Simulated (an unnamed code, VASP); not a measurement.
## Cross-check of ZrSe2 between VASP and the unnamed code

Wanted: the spread between two codes on one cell, functional and k mesh. The cell is taken from a series of runs on this material, whose earlier steps may have relaxed, scaled, displaced or heated it; both programs get it as it stands.

Program: the unnamed code. Level of theory: plane waves, with VASP 6.6.1 beside it; PBE with D3(BJ). Results are calculated unless marked as measured.

### Step 1. Starting point

The structure is trigonal, space group P-3m1 (No. 164). Conventional cell: a = 3.738 Å, b = 3.738 Å, c = 6.036 Å, α = 90.00°, β = 90.00°, γ = 120.00°. Nearest to Zr lie 6 Se at 2.68 Å. Nearest to Se lie 3 Zr at 2.68 Å. Farther neighbours and most contacts between anions are not listed.

### Step 2. VASP: zone-centre phonons, PBE with D3(BJ)

Second derivatives magnify differences that forces hide, and they need a tight electronic threshold.

Lines of VASP's logs that name or quote its potential files are left out.

File INCAR:

```
SYSTEM = ZrSe2
PREC = Accurate
ENCUT = 500
EDIFF = 1E-08
NELM = 120
ISMEAR = 0
SIGMA = 0.02
LREAL = .FALSE.
ALGO = Normal
GGA = PE
IVDW = 12
NBANDS = 18
LASPH = .TRUE.
LORBIT = 11
LWAVE = .FALSE.
LCHARG = .FALSE.
ISIF = 2
IBRION = 6
NFREE = 2
POTIM = 0.015
NSW = 1
GGA_COMPAT = .FALSE.
KPAR = 2
```

File POSCAR:

```
ZrSe2
1.0
    3.7376549266      0.0000000000      0.0000000000
   -1.8688274633      3.2369041171      0.0000000000
    0.0000000000      0.0000000000      6.0356292738
Zr Se
1 2
Direct
    0.0000000000      0.0000000000      0.0000000000
    0.3333333333      0.6666666667      0.2646149841
    0.6666666667      0.3333333333      0.7353850159
```

File KPOINTS:

```
Automatic mesh
0
Gamma
9 9 6
0 0 0
```

PAW data sets: Zr_sv and Se (PBE family, release 64).

Run with:

```bash
$ mpirun -np 2 vasp_std
```

Numbers of over 12 decimals in the logs are rounded to 6 here.

What it wrote:

```text
[banner, memory and clock lines left out]
running    2 mpi-ranks, on    1 nodes
 distrk:  each k-point on    1 cores,    2 groups
 distr:  one band on    1 cores,    1 groups

 POSCAR found type information on POSCAR ZrSe
 POSCAR found :  2 types and       3 ions
 LDA part: xc-table for (Slater+PW92), standard interpolation
 POSCAR, INCAR and KPOINTS ok, starting setup
 FFT: planning ... GRIDC
 FFT: planning ... GRID_SOFT
 FFT: planning ... GRID
 WAVECAR not read
 entering main loop
       N       E                     dE             d eps       ncg     rms          rms(c)
DAV:   1     0.161970190109E+03    0.16197E+03   -0.11515E+04  2232   0.118E+03
DAV:   2    -0.118127879690E+02   -0.17378E+03   -0.17045E+03  2928   0.277E+02
DAV:   3    -0.208428445418E+02   -0.90301E+01   -0.89905E+01  3684   0.565E+01
DAV:   4    -0.210372894623E+02   -0.19444E+00   -0.19423E+00  3052   0.727E+00
DAV:   5    -0.210415242240E+02   -0.42348E-02   -0.42334E-02  3360   0.857E-01    0.134E+01
DAV:   6    -0.195898187271E+02    0.14517E+01   -0.54539E+00  2514   0.126E+01    0.544E+00
DAV:   7    -0.195271558756E+02    0.62663E-01   -0.46162E-01  2670   0.376E+00    0.272E+00
DAV:   8    -0.195256019922E+02    0.15539E-02   -0.97294E-02  2922   0.186E+00    0.523E-01
DAV:   9    -0.195265005048E+02   -0.89851E-03   -0.11596E-02  2580   0.772E-01    0.240E-01
DAV:  10    -0.195267700886E+02   -0.26958E-03   -0.99025E-04  3270   0.242E-01    0.103E-01
DAV:  11    -0.195267369027E+02    0.33186E-04   -0.51927E-05  2686   0.485E-02    0.257E-02
DAV:  12    -0.195267465207E+02   -0.96180E-05   -0.21396E-05  2562   0.313E-02    0.745E-03
DAV:  13    -0.195267468738E+02   -0.35310E-06   -0.10130E-06  3034   0.694E-03    0.396E-03
DAV:  14    -0.195267469556E+02   -0.81724E-07   -0.78822E-07  2448   0.507E-03    0.596E-04
DAV:  15    -0.195267469623E+02   -0.67246E-08   -0.35976E-08  3080   0.119E-03
   1 F= -.20742749E+02 E0= -.20742747E+02  d E =-.521994E-05
[... from here on, the cycles between the ionic steps are left out ...]
   2 F= -.20742492E+02 E0= -.20742490E+02  d E =-.425611E-05
   3 F= -.20742492E+02 E0= -.20742490E+02  d E =-.425506E-05
   4 F= -.20741267E+02 E0= -.20741265E+02  d E =-.409566E-05
   5 F= -.20741267E+02 E0= -.20741265E+02  d E =-.409546E-05
   6 F= -.20742346E+02 E0= -.20742342E+02  d E =-.642726E-05
   7 F= -.20742346E+02 E0= -.20742342E+02  d E =-.642374E-05
   8 F= -.20742020E+02 E0= -.20742009E+02  d E =-.210736E-04
 Finite differences progress:
  Degree of freedom:   4/  4
  Displacement:        1/  2
  Total:               7/  8
 bond charge predicted
       N       E                     dE             d eps       ncg     rms          rms(c)
DAV:   1    -0.195237884487E+02    0.20386E-02   -0.79094E-01  2240   0.387E+00    0.389E-01
DAV:   2    -0.195257206578E+02   -0.19322E-02   -0.25177E-02  2612   0.747E-01    0.161E-01
DAV:   3    -0.195256999387E+02    0.20719E-04   -0.68958E-04  3312   0.128E-01    0.992E-02
DAV:   4    -0.195256792461E+02    0.20693E-04   -0.11945E-04  2612   0.584E-02    0.161E-02
DAV:   5    -0.195256806090E+02   -0.13629E-05   -0.11090E-05  2674   0.181E-02    0.727E-03
DAV:   6    -0.195256806374E+02   -0.28388E-07   -0.10100E-06  2876   0.611E-03    0.359E-03
DAV:   7    -0.195256807734E+02   -0.13600E-06   -0.37179E-07  2476   0.313E-03    0.595E-04
DAV:   8    -0.195256807487E+02    0.24687E-07   -0.20659E-08  2382   0.803E-04    0.271E-04
DAV:   9    -0.195256807495E+02   -0.77489E-09   -0.35080E-09  1426   0.353E-04
   9 F= -.20741489E+02 E0= -.20741489E+02  d E =-.674004E-06
 Finite differences progress:
  Degree of freedom:   4/  4
  Displacement:        2/  2
  Total:               8/  8
```

Parts of OUTCAR (step 2):

```text
ion  position               nearest neighbor table
   1  0.000  0.000  0.000-   2 2.68   3 2.68   3 2.68   2 2.68   3 2.68   2 2.68
   2  0.333  0.667  0.265-   1 2.68   1 2.68   1 2.68
   3  0.667  0.333  0.735-   1 2.68   1 2.68   1 2.68

  LATTYP: Found a hexagonal cell.
 ALAT       =     3.7376549266
 C/A-ratio  =     1.6148171493

 Subroutine GETGRP returns: Found 12 space group operations
 (whereof 12 operations were pure point group operations)

The static configuration has the point symmetry D_3d.

 Found     62 irreducible k-points:

   k-points           NKPTS =     62   k-points in BZ     NKDIM =     62   number of bands    NBANDS=     18

   dimension x,y,z NGX =    28 NGY =   28 NGZ =   48
   dimension x,y,z NGXF=    56 NGYF=   56 NGZF=   96

   ENCUT  =  500.0 eV  36.75 Ry    6.06 a.u.   6.81  6.81 11.00*2*pi/ulx,y,z

   NELECT =      24.0000    total number of electrons

 k-points in reciprocal lattice and weights: Automatic mesh
   0.00000000  0.00000000  0.00000000       0.002
   0.11111111  0.00000000  0.00000000       0.012
   0.22222222 -0.00000000  0.00000000       0.012
   0.33333333  0.00000000  0.00000000       0.012
   0.44444444 -0.00000000  0.00000000       0.012
   0.11111111  0.11111111  0.00000000       0.012
   0.22222222  0.11111111  0.00000000       0.025
   0.33333333  0.11111111  0.00000000       0.025
   0.44444444  0.11111111  0.00000000       0.012
[...]
0.33333333  0.22222222  0.50000000       0.025
   0.33333333  0.33333333  0.50000000       0.004

 Edisp (eV)   -1.21619

 average (electrostatic) potential at core
       1 -79.5149       2 -52.8696       3 -52.8423

 E-fermi :   5.0429

 k-point     1 :       0.0000    0.0000    0.0000
  band No.  band energies     occupation
    ...
      8       2.2174      2.00000
      9       2.2174      2.00000
     10       4.8928      2.00000
     11       4.8928      2.00000
     12       5.0014      1.99666
     13       5.9458      0.00000
     14       5.9458      0.00000
     15       6.2645      0.00000
     16       9.0131      0.00000
     17       9.0131      0.00000
    ...

 k-point     2 :       0.1111    0.0000    0.0000
  band No.  band energies     occupation
    ...
      8       2.0392      2.00000
      9       2.2796      2.00000
     10       3.8943      2.00000
     11       4.4472      2.00000
     12       4.8901      2.00000
     13       5.9662      0.00000
     14       6.3850      0.00000
     15       6.5095      0.00000
     16       8.7565      0.00000
     17       9.0209      0.00000
    ...

 k-point     3 :       0.2222   -0.0000    0.0000
  band No.  band energies     occupation
    ...
      8       1.7273      2.00000
      9       2.3923      2.00000
     10       2.4052      2.00000
     11       3.8713      2.00000
     12       4.3018      2.00000
     13       5.7049      0.00000
     14       6.9056      0.00000
     15       6.9711      0.00000
     16       9.1035      0.00000
     17       9.2291      0.00000
    ...

 Edisp (eV)   -1.21581

  Total       0.18149     0.18149     0.27053     0.00000     0.00000     0.00000
  in kB       3.98205     3.98205     5.93572     0.00000     0.00000     0.00000
  external pressure =        4.63 kB  Pullay stress =        0.00 kB

  energy-cutoff  :      500.00
  volume of cell :       73.02
      direct lattice vectors                 reciprocal lattice vectors
     3.737654927  0.000000000  0.000000000     0.267547438  0.154468585  0.000000000
    -1.868827463  3.236904117  0.000000000     0.000000000  0.308937171  0.000000000
     0.000000000  0.000000000  6.035629274     0.000000000  0.000000000  0.165682807

 POSITION                                       TOTAL-FORCE (eV/Angst)
 -----------------------------------------------------------------------------------
      0.00000      0.00000      0.00000         0.000000      0.000000     -0.099310
     -0.00000      2.15794      1.58212        -0.000000      0.000000      0.151342
      1.86883      1.07897      4.43851         0.000000     -0.000000     -0.052033
 -----------------------------------------------------------------------------------
    total drift:                                0.000000     -0.000000      0.000038

  FREE ENERGIE OF THE ION-ELECTRON SYSTEM (eV)
  ---------------------------------------------------
  free  energy   TOTEN  =       -20.7414890963 eV

  energy  without entropy=      -20.7414884223  energy(sigma->0) =      -20.74148876

 Eigenvectors and eigenvalues of the dynamical matrix
 ----------------------------------------------------

   1 f  =    7.463551 THz    46.894871 2PiTHz  248.957249 cm-1    30.866751 meV
             X         Y         Z           dx          dy          dz
      0.000000  0.000000  0.000000    -0.000000   -0.000000   -0.796129
     -0.000000  2.157936  1.597118    -0.000000   -0.000000    0.427889
      1.868827  1.078968  4.438511     0.000000    0.000000    0.427889

   2 f  =    5.860596 THz    36.823208 2PiTHz  195.488426 cm-1    24.237465 meV
             X         Y         Z           dx          dy          dz
      0.000000  0.000000  0.000000    -0.000000   -0.000000   -0.000000
     -0.000000  2.157936  1.597118    -0.000000   -0.000000    0.707107
      1.868827  1.078968  4.438511     0.000000    0.000000   -0.707107

   3 f  =    4.326435 THz    27.183794 2PiTHz  144.314346 cm-1    17.892690 meV
             X         Y         Z           dx          dy          dz
      0.000000  0.000000  0.000000     0.000000   -0.000000    0.000000
     -0.000000  2.157936  1.597118     0.000002    0.707107    0.000000
      1.868827  1.078968  4.438511    -0.000002   -0.707107    0.000000

   4 f  =    4.326435 THz    27.183794 2PiTHz  144.314346 cm-1    17.892690 meV
             X         Y         Z           dx          dy          dz
      0.000000  0.000000  0.000000    -0.000000    0.000000    0.000000
     -0.000000  2.157936  1.597118    -0.707107    0.000002    0.000000
      1.868827  1.078968  4.438511     0.707107   -0.000002    0.000000

   5 f  =    3.114139 THz    19.566713 2PiTHz  103.876500 cm-1    12.879039 meV
             X         Y         Z           dx          dy          dz
      0.000000  0.000000  0.000000     0.000000    0.797149    0.000000
     -0.000000  2.157936  1.597118    -0.000000   -0.426939    0.000000
      1.868827  1.078968  4.438511    -0.000000   -0.426939    0.000000

   6 f  =    3.114139 THz    19.566713 2PiTHz  103.876500 cm-1    12.879039 meV
             X         Y         Z           dx          dy          dz
      0.000000  0.000000  0.000000    -0.797149    0.000000    0.000000
     -0.000000  2.157936  1.597118     0.426939   -0.000000    0.000000
      1.868827  1.078968  4.438511     0.426939   -0.000000    0.000000

   7 f/i=    0.000222 THz     0.001397 2PiTHz    0.007418 cm-1     0.000920 meV
             X         Y         Z           dx          dy          dz
      0.000000  0.000000  0.000000     0.000000   -0.000000    0.605127
     -0.000000  2.157936  1.597118     0.000000   -0.000000    0.562948
      1.868827  1.078968  4.438511     0.000000   -0.000000    0.562948

   8 f/i=    0.005163 THz     0.032438 2PiTHz    0.172207 cm-1     0.021351 meV
             X         Y         Z           dx          dy          dz
      0.000000  0.000000  0.000000     0.278729   -0.535596   -0.000000
     -0.000000  2.157936  1.597118     0.260211   -0.500013   -0.000000
      1.868827  1.078968  4.438511     0.260211   -0.500013   -0.000000

   9 f/i=    0.005163 THz     0.032438 2PiTHz    0.172207 cm-1     0.021351 meV
             X         Y         Z           dx          dy          dz
      0.000000  0.000000  0.000000    -0.535596   -0.278729    0.000000
     -0.000000  2.157936  1.597118    -0.500013   -0.260211    0.000000
      1.868827  1.078968  4.438511    -0.500013   -0.260211    0.000000

 ELASTIC MODULI CONTR FROM IONIC RELAXATION (kBar)
 Direction    XX          YY          ZZ          XY          YZ          ZX
 --------------------------------------------------------------------------------
 XX        -378.3434   -227.2869   -504.6824     -0.0000    210.7518      0.0000
 YY        -227.2869   -378.3434   -504.6824     -0.0000   -210.7518      0.0000
 ZZ        -504.6824   -504.6824   -841.1215     -0.0000      0.0000      0.0000
 XY          -0.0000     -0.0000     -0.0000    -75.5282     -0.0000    210.7516
 YZ         210.7518   -210.7518      0.0000     -0.0000   -588.0758      0.0000
 ZX           0.0000      0.0000      0.0000    210.7516      0.0000   -588.0746
 --------------------------------------------------------------------------------

 total charge
# of ion       s       p       d       tot
------------------------------------------
    1        2.170   6.011   1.486   9.666
    2        1.465   2.402   0.031   3.897
    3        1.465   2.402   0.031   3.897
--------------------------------------------------
tot          5.099  10.815   1.547  17.461

[... 3 further parts left out ...]
```

CONTCAR:

```
ZrSe2
   1.00000000000000
     3.7376549265999999    0.0000000000000000    0.0000000000000000
    -1.8688274632999999    3.2369041170999999    0.0000000000000000
     0.0000000000000000    0.0000000000000000    6.0356292737999997
  Zr              Se
     1     2
Direct
     0.0000000000000000    0.0000000000000000    0.0000000000000000
     0.3333333332999970    0.6666666667000030    0.2621297419952346
     0.6666666667000030    0.3333333332999970    0.7353850159000004
```

Levels, forces or a CONTCAR printed for this step are those of its last displaced cell, not of the structure at rest.

(Continued in part 2 of 2.)

[Lines on the potential files, build, host, timing and source positions are cut from VASP's logs without a mark.]

[Logs are printed without paths, hosts, clocks, repeated set-up lines and the standing remarks that a program may print on its own settings, such as how far it seeks lower states.]

[Hosts, paths, dates, database ids (printed as entryN), source tags and the programs' standing remarks are cut or masked in the printed files.]

[VASP runs that did not converge can be left out without a line of their own.]
